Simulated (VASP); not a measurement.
## K: pressure against volume scale, fitted and tested on a withheld row

The database entry behind the starting cell lists a temperature near 5 K, so it need not match the best structure at ambient conditions.

System: K, 1 K in the cell, space group Im-3m. From the study “K: thermal expansion”.

Method: PBEsol; plane waves and PAW (K_sv) (VASP 6.6.1). Settings shared by all rows: PAW datasets (K_sv), PAW release PBE 64, 9×9×9 k-mesh, ENCUT 400 eV, ISMEAR 1, SIGMA 0.15 eV. Phonon-phonon terms beyond the change with volume and the electrons' free energy are left out, and the supercell is small, so the curves are least sure at high temperature.

Results; the value marked ? is withheld:

```csv
volume scale,pressure (GPa)
0.98,0.0749
1,?
1.02,-0.0751
1.04,-0.1398
1.06,-0.1984
1.08,-0.2521
```

**Question.** What pressure should the row at volume scale = 1 hold? Fit a suitable law to the other rows.

**Law.** The bulk modulus is B = −dP/d ln V, and it changes with volume, so the pressure is fitted as a parabola in u = ln(V/1.04). In symbols, P = c0 + c1 u + c2 u², with pressure in GPa.

**Fit.** Least squares on 5 rows gives c0 = -0.139839, c1 = -3.21909 and c2 = 6.62017.

```csv
volume scale,u,computed,fit,computed − fit
0.98,-0.059423,0.0749,0.07483,0.00007
1.02,-0.019418,-0.0751,-0.07483,-0.00027
1.04,0,-0.1398,-0.13984,0.00004
1.06,0.019048,-0.1984,-0.19875,0.00035
1.08,0.03774,-0.2521,-0.25190,-0.00020
```

At V = 1.04, where u = 0, the slope gives B = −dP/d ln V = 3.22 GPa. The fit crosses zero pressure at u = -0.0401, V = 0.9991.

**Prediction.** At volume scale = 1, u = -0.039221, so the law predicts -0.00340 GPa. The computed value is -0.0039 GPa, 0.00050 below the prediction. The row lies between fitted rows, so this is an interpolation. The miss is 2.3 times the rms residual of the fit, 0.00022.

Measured cost of this study's runs, whether or not they are used above (VASP, cell relaxation, PBEsol, K, 1 atom, k-mesh 9×9×9, cutoff 400 eV): 6 runs, 2.2 to 3.2 s each, on 12 MPI ranks of Intel Xeon 6975P-C (Granite Rapids), shared host.

[Lines on the potential files, build, host, timing and source positions are cut from VASP's logs without a mark.]

[Logs are printed without paths, hosts, clocks, repeated set-up lines and the standing remarks that a program may print on its own settings, such as how far it seeks lower states.]

[Hosts, paths, dates, database ids (printed as entryN), source tags and the programs' standing remarks are cut or masked in the printed files.]

[In band tables of VASP the shares of atoms and orbitals are scaled to a sum of 1 inside the atoms' spheres.]
